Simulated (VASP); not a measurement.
# In16B (a cell with a defect) in VASP: single point with PBEsol

Aim: the single point of In16B (a cell with a defect) with PBEsol.

All numbers are computed with VASP 6.6.1; they aren't measurements. Logs are shortened: lines on timing, memory, paths and dates and some standing lists are left out, and cuts for length are marked.

## (1) The cell of the first run

The cell holds a defect, 17 atoms: a = 7.452 Å, b = 7.452 Å, c = 7.452 Å, α = 90.00°, β = 90.00°, γ = 90.00°.

## (2) Single point, PBEsol

Contents of INCAR:

```
PREC     = Accurate       # precision mode
ENCUT    = 520            # plane-wave cutoff, eV
EDIFF    = 1E-6           # SCF threshold, eV
ISMEAR   = 0              # smearing method
SIGMA    = 0.1            # smearing width, eV
LREAL    = Auto         
LASPH    = T              # aspherical terms in the spheres
NELM     = 100            # most SCF steps
ALGO     = Normal         # electronic algorithm
ISIF     = 2              # what is computed and relaxed
LWAVE    = F              # write WAVECAR
LCHARG   = F              # write CHGCAR
GGA      = PS             # functional
NBANDS   = 120            # bands
```

Contents of KPOINTS:

```
Automatic mesh
0
Gamma
  3 3 3
```

Contents of POSCAR:

```
In16B
1.0
    7.4517846848      0.0000000000      0.0000000000
    0.0000000000      7.4517846848      0.0000000000
    0.0000000000      0.0000000000      7.4517846848
In B
16 1
Direct
   -0.0588769025      0.0504075219      0.0035238538
    0.5591471273     -0.0500808888     -0.0050436240
    0.0076302527      0.4763468283      0.0014686415
   -0.0161867264      0.0241319372      0.4989317536
    0.2876074780      0.2297909927      0.2385656692
    0.4923697014      0.5233593246     -0.0013702758
    0.5163654296     -0.0244231426      0.5010682887
    0.7124553680      0.2783793531      0.2681577749
    0.0341220272      0.4542274292      0.4964632174
    0.2160160375      0.7695140483      0.2387962180
    0.2840445732      0.2306325361      0.7605139225
    0.4660195036      0.5459266702      0.5023096021
    0.7841043786      0.7230029084      0.2665951962
    0.7158379134      0.2776936113      0.7324069644
    0.2125081530      0.7693675062      0.7610975410
    0.7877063346      0.7210021796      0.7314419606
    0.2500963298     -0.0001964630     -0.0004115793
```

Potentials or basis: VASP PAW PBE potentials, release 64 (In_d, B).

Launch:

```console
$ cat potpaw_PBE.64/In_d/POTCAR potpaw_PBE.64/B/POTCAR > POTCAR
$ mpirun -np 1 vasp_std > vasp.out
```

OUTCAR:

```text
PREC = Accurate
   ENCUT = 520
   EDIFF = 1E-6
   ISMEAR = 0
   LREAL = Auto
   LASPH = T
   NELM = 100
   ISIF = 2
   GGA = PS

 ion  position               nearest neighbor table
   1  0.941  0.050  0.004-  17 2.33   2 2.94   8 3.11  14 3.13   3 3.21  13 3.34  16 3.38   5 3.39
                            11 3.41  10 3.41  15 3.43   4 3.71   4 3.78
   2  0.559  0.950  0.995-  17 2.33   1 2.94  16 3.11  13 3.13   6 3.22  14 3.34   8 3.38  15 3.39
                            11 3.41  10 3.41   5 3.43   7 3.70   7 3.79
   3  0.008  0.476  0.001-  13 3.17  16 3.17  15 3.21  10 3.21   1 3.21  11 3.29   5 3.29  14 3.31
                             8 3.31   6 3.63   9 3.70   9 3.77   6 3.86
   4  0.984  0.024  0.499-  16 3.20  13 3.20  15 3.21  10 3.22   9 3.23  14 3.25   8 3.26  11 3.34
                             5 3.35   7 3.50   1 3.71   1 3.78   7 3.98
   5  0.288  0.230  0.239-  17 2.49   9 3.17   8 3.19   6 3.21   7 3.21   3 3.29  12 3.34   4 3.35
                             1 3.39   2 3.43  10 3.47  11 3.56  11 3.89
   6  0.492  0.523  0.999-   8 3.17  14 3.17   5 3.21  11 3.21   2 3.22  10 3.29  15 3.29  13 3.31
                            16 3.31   3 3.63  12 3.71  12 3.76   3 3.86
   7  0.516  0.976  0.501-   8 3.20  14 3.20   5 3.21  11 3.22  12 3.22  13 3.25  16 3.26  10 3.34
                            15 3.35   4 3.50   2 3.70   2 3.79   4 3.98
   8  0.712  0.278  0.268-   1 3.11   6 3.17   5 3.19   7 3.20   9 3.22  12 3.22   4 3.26   3 3.31
                            13 3.36   2 3.38  14 3.46  14 3.99
   9  0.034  0.454  0.496-   5 3.17  11 3.18   8 3.22  16 3.22   4 3.23  13 3.23  14 3.23  12 3.29
                            10 3.32  15 3.34   3 3.70   3 3.77
  10  0.216  0.770  0.239-  17 2.49  12 3.18   3 3.21   4 3.22  13 3.24   6 3.29   9 3.32   7 3.34
                             2 3.41   1 3.41   5 3.47  15 3.56  15 3.89
  11  0.284  0.231  0.761-  17 2.49   9 3.18   6 3.21   7 3.22  14 3.24   3 3.29  12 3.33   4 3.34
                             1 3.41   2 3.41  15 3.48   5 3.56   5 3.89
  12  0.466  0.546  0.502-  15 3.17  10 3.18  16 3.22   7 3.22   8 3.22  14 3.23  13 3.23   9 3.29
                            11 3.33   5 3.34   6 3.71   6 3.76
  13  0.784  0.723  0.267-   2 3.13   3 3.17   4 3.20   9 3.23  12 3.23  10 3.24   7 3.25   6 3.31
                             1 3.34   8 3.36  16 3.46  16 3.99
  14  0.716  0.278  0.732-   1 3.13   6 3.17   7 3.20  12 3.23   9 3.23  11 3.24   4 3.25   3 3.31
                             2 3.34  16 3.35   8 3.46   8 3.99
  15  0.213  0.769  0.761-  17 2.49  12 3.17  16 3.19   3 3.21   4 3.21   6 3.29   9 3.34   7 3.35
                             2 3.39   1 3.43  11 3.48  10 3.56  10 3.89
  16  0.788  0.721  0.731-   2 3.11   3 3.17  15 3.19   4 3.20  12 3.22   9 3.22   7 3.26   6 3.31
                            14 3.35   1 3.38  13 3.46  13 3.99
  17  0.250  1.000  1.000-   2 2.33   1 2.33  15 2.49   5 2.49  10 2.49  11 2.49

  LATTYP: Found a simple cubic cell.
 ALAT       =     7.4517846848

  Lattice vectors:

 A1 = (   7.4517846848,   0.0000000000,   0.0000000000)
 A2 = (   0.0000000000,   7.4517846848,   0.0000000000)
 A3 = (   0.0000000000,   0.0000000000,   7.4517846848)

Analysis of symmetry for initial positions (statically):
=====================================================================
 Subroutine PRICEL returns:
 Original cell was already a primitive cell.

 Routine SETGRP: Setting up the symmetry group for a
 simple cubic supercell.

 Subroutine GETGRP returns: Found  1 space group operations
 (whereof  1 operations were pure point group operations)
 out of a pool of 48 trial point group operations.

The static configuration has the point symmetry C_1 .

Analysis of symmetry for dynamics (positions and initial velocities):
=====================================================================
 Subroutine PRICEL returns:
 Original cell was already a primitive cell.

 Routine SETGRP: Setting up the symmetry group for a
 simple cubic supercell.

 Subroutine GETGRP returns: Found  1 space group operations
 (whereof  1 operations were pure point group operations)
 out of a pool of 48 trial point group operations.

The dynamic configuration has the point symmetry C_1 .

 Subroutine INISYM returns: Found  1 space group operations
 (whereof  1 operations are pure point group operations),
 and found     1 'primitive' translations

----------------------------------------------------------------------------------------

                                     Primitive cell

  volume of cell :     413.7909

  direct lattice vectors                    reciprocal lattice vectors
     7.451784685  0.000000000  0.000000000     0.134196041  0.000000000  0.000000000
     0.000000000  7.451784685  0.000000000     0.000000000  0.134196041  0.000000000
     0.000000000  0.000000000  7.451784685     0.000000000  0.000000000  0.134196041

  length of vectors
     7.451784685  7.451784685  7.451784685     0.134196041  0.134196041  0.134196041

  position of ions in fractional coordinates (direct lattice)
     0.941123097  0.050407522  0.003523854
     0.559147127  0.949919111  0.994956376
     0.007630253  0.476346828  0.001468641
     0.983813274  0.024131937  0.498931754
     0.287607478  0.229790993  0.238565669
     0.492369701  0.523359325  0.998629724
[... 9 lines left out ...]
     0.787706335  0.721002180  0.731441961
     0.250096330  0.999803537  0.999588421

  ion indices of the primitive-cell ions
   primitive index   ion index
                 1           1
                 2           2
                 3           3
                 4           4
                 5           5
                 6           6
[... 9 lines left out ...]
                16          16
                17          17

----------------------------------------------------------------------------------------

 KPOINTS: Automatic mesh

Automatic generation of k-mesh.
 Grid dimensions read from file:
 generate k-points for:    3    3    3

 Generating k-lattice:

  Cartesian coordinates                     Fractional coordinates (reciprocal lattice)
     0.044732014  0.000000000  0.000000000     0.333333333  0.000000000  0.000000000
     0.000000000  0.044732014  0.000000000     0.000000000  0.333333333  0.000000000
     0.000000000  0.000000000  0.044732014     0.000000000  0.000000000  0.333333333

  Length of vectors
     0.044732014  0.044732014  0.044732014

  Shift w.r.t. Gamma in fractional coordinates (k-lattice)
     0.000000000  0.000000000  0.000000000

 Subroutine IBZKPT returns following result:
 ===========================================

 Found     14 irreducible k-points:

 Following reciprocal coordinates:
            Coordinates               Weight
  0.000000  0.000000  0.000000      1.000000
  0.333333  0.000000  0.000000      2.000000
  0.000000  0.333333  0.000000      2.000000
  0.000000  0.000000  0.333333      2.000000
  0.333333  0.333333  0.000000      2.000000
  0.000000  0.333333  0.333333      2.000000
  0.333333  0.000000  0.333333      2.000000
 -0.333333  0.333333  0.000000      2.000000
 -0.333333  0.000000  0.333333      2.000000
  0.000000 -0.333333  0.333333      2.000000
  0.333333  0.333333  0.333333      2.000000
 -0.333333  0.333333  0.333333      2.000000
 -0.333333 -0.333333  0.333333      2.000000
  0.333333 -0.333333  0.333333      2.000000
   k-points           NKPTS =     14   k-points in BZ     NKDIM =     14   number of bands    NBANDS=    120
   number of dos      NEDOS =    301   number of ions     NIONS =     17
   total plane-waves  NPLWV = 175616
   dimension x,y,z NGX =    56 NGY =   56 NGZ =   56
   dimension x,y,z NGXF=   112 NGYF=  112 NGZF=  112
   ions per type =              16   1
   NGX,Y,Z   is equivalent  to a cutoff of  12.49, 12.49, 12.49 a.u.
   NGXF,Y,Z  is equivalent  to a cutoff of  24.99, 24.99, 24.99 a.u.
 SYSTEM =  unknown system
   PREC   = accura    normal or accurate (medium, high low for compatibility)
   ISTART =      0    job   : 0-new  1-cont  2-samecut
   ICHARG =      2    charge: 1-file 2-atom 10-const
   ISPIN  =      1    spin polarized calculation?
   LNONCOLLINEAR =      F non collinear calculations
   LSORBIT =      F    spin-orbit coupling
   LASPH  =      T    aspherical Exc in radial PAW
   ENCUT  =  520.0 eV  38.22 Ry    6.18 a.u.  13.86 13.86 13.86*2*pi/ulx,y,z
   NELM   =    100;   NELMIN=  2; NELMDL= -5     # of ELM steps
   EDIFF  = 0.1E-05   stopping-criterion for ELM
   LREAL  =      T    real-space projection
   EDIFFG = 0.1E-04   stopping-criterion for IOM
   NSW    =      0    number of steps for IOM
   IBRION =     -1    ionic relax: 0-MD 1-quasi-New 2-CG
   NFREE  =      0    steps in history (QN), initial steepest desc. (CG)
   ISIF   =      2    stress and relaxation
   ISYM   =      2    0-nonsym 1-usesym 2-fastsym
   POTIM  = 0.5000    time-step for ionic-motion
   TEBEG  =    0.0;   TEEND  =   0.0 temperature during run
   PSTRESS=    0.0 pullay stress
   NELECT =     211.0000    total number of electrons
   NUPDOWN=      -1.0000    fix difference up-down
   EMIN   =  10.00;   EMAX   =-10.00  energy-range for DOS
   EFERMI =   0.00;   METHOD = LEGACY
   ISMEAR =     0;   SIGMA  =   0.10  broadening in eV -4-tet -1-fermi 0-gaus
   EFERMI_NEDOS =   21; number of points for ismear=-14 and -15
   IALGO  =     38    algorithm
   IMIX   =      4    mixing-type and parameters
     AMIX     =   0.40;   BMIX     =  1.00
     AMIX_MAG =   1.60;   BMIX_MAG =  1.00
  volume/ion in A,a.u.               =      24.34       164.26
  Fermi-wavevector in a.u.,A,eV,Ry     =   1.307902  2.471577 23.274246  1.710609
  Thomas-Fermi vector in A             =   2.438606
   LORBIT       =      0    0 simple, 1 ext, 2 COOP (PROOUT), +10 PAW based schemes
   GGA     = PS    functional components
   LHFCALC =     F    Hartree Fock is set to
   AEXX    =    0.0000 exact exchange contribution
   IVDW    =     0    specifies the selected vdW correction
   LEPSILON=     F    determine dielectric tensor
   LRPA    =     F    only Hartree local field effects (RPA)
 non-spin polarized calculation
 Gauss-broadening in eV      SIGMA  =   0.10
  energy-cutoff  :      520.00
  volume of cell :      413.79
 maximum number of plane-waves:     11161
   NGX = 27   NGY = 27   NGZ = 27

 number of electron     211.0000038 magnetization

 Free energy of the ion-electron system (eV)
  ---------------------------------------------------
  ext. energy  EPLUGINS =         0.00000000
  ---------------------------------------------------
  free energy    TOTEN  =       -52.71299202 eV

  energy without entropy =      -52.68643506  energy(sigma->0) =      -52.69971354

 E-fermi :   7.5551     XC(G=0): -10.5632

 val. band max:        7.5472015931   @ k =  -0.3333  -0.3333   0.3333
 cond. band min:       7.5562027878   @ k =   0.3333   0.3333   0.3333
 fundamental gap:      0.0090011947
 Fermi energy:         7.5551421717

 k-point     1 :       0.0000    0.0000    0.0000
  band No.  band energies     occupation
      1      -7.2353      2.00000
      2      -7.1156      2.00000
      3      -7.1013      2.00000
      4      -7.0992      2.00000
      5      -7.0699      2.00000
      6      -7.0576      2.00000
[... 109 lines left out ...]
    116      11.7042      0.00000
    117      11.9453      0.00000
[... 1558 lines left out ...]
    116       9.1817      0.00000
    117      10.1870      0.00000
 [bands above 117 left out]

------------------------ aborting loop because EDIFF is reached ----------------------------------------

  FORCE on cell =-STRESS in cart. coord.  units (eV):
  Direction    XX          YY          ZZ          XY          YZ          ZX
  --------------------------------------------------------------------------------------
  -------------------------------------------------------------------------------------
  Total        2.0855512      1.5327221      1.3102904      0.7128782     -0.0538013      0.0324443
  in kB        8.0751490      5.9346226      5.0733783      2.7602284     -0.2083161      0.1256227
  external PRESSURE =       6.3610500 kB  Pullay stress =       0.0000000 kB

 VOLUME and BASIS-vectors are now :
 -----------------------------------------------------------------------------
  energy-cutoff  :      520.00
  volume of cell :      413.79
      direct lattice vectors                 reciprocal lattice vectors
     7.451784685  0.000000000  0.000000000     0.134196041  0.000000000  0.000000000
     0.000000000  7.451784685  0.000000000     0.000000000  0.134196041  0.000000000
     0.000000000  0.000000000  7.451784685     0.000000000  0.000000000  0.134196041

 POSITION                                       TOTAL-FORCE (eV/Angst)
 -----------------------------------------------------------------------------------
      7.01305      0.37563      0.02626        -0.010496     -0.016780      0.011011
      4.16664      7.07859      7.41420        -0.001530      0.012085     -0.001838
      0.05686      3.54963      0.01094         0.014864     -0.001597     -0.003879
      7.33116      0.17983      3.71793         0.011226      0.022626     -0.006694
      2.14319      1.71235      1.77774         0.009776     -0.008601      0.013115
      3.66903      3.89996      7.44157        -0.012773      0.003905      0.000772
[... 9 lines left out ...]
      5.86982      5.37275      5.45055         0.010074      0.020235      0.005730
      1.86366      7.45032      7.44872         0.000504      0.002391      0.001388
 -----------------------------------------------------------------------------------
    total drift:                               -0.025629     -0.015771      0.017070

  FREE ENERGIE OF THE ION-ELECTRON SYSTEM (eV)
  ---------------------------------------------------
  free  energy   TOTEN  =       -52.7129920216 eV

  energy  without entropy=      -52.6864350561  energy(sigma->0) =      -52.69971354
```

Wall time 29 min (1 thread of AMD EPYC (Zen 3), shared host); peak memory 0.64 GiB.

Results:

```yaml
Free_energy: -52.7130 eV
Pressure: 0.6 GPa
Largest_force: 0.026 eV/Å
Band_gap_on_the_k_mesh: zero (an odd number of electrons rules out a gap without spin polarisation)
```

Forces in eV/Å, atoms in the order of the input:
```
In  -0.010 -0.017  0.011
In  -0.002  0.012 -0.002
In   0.015 -0.002 -0.004
In   0.011  0.023 -0.007
In   0.010 -0.009  0.013
In  -0.013  0.004  0.001
In  -0.007 -0.023  0.004
In  -0.011 -0.013 -0.009
In  -0.002  0.009 -0.001
In   0.016  0.012  0.014
In  -0.016 -0.009 -0.012
In   0.002 -0.015  0.009
In  -0.010  0.000 -0.012
In   0.020 -0.003  0.003
In  -0.012  0.009 -0.014
In   0.010  0.020  0.006
B    0.001  0.002  0.001
```

Caveat: the PAW data sets were made with another functional, which shifts forces and pressure a little; spin-orbit coupling is left out, which moves the levels of the heavy elements.
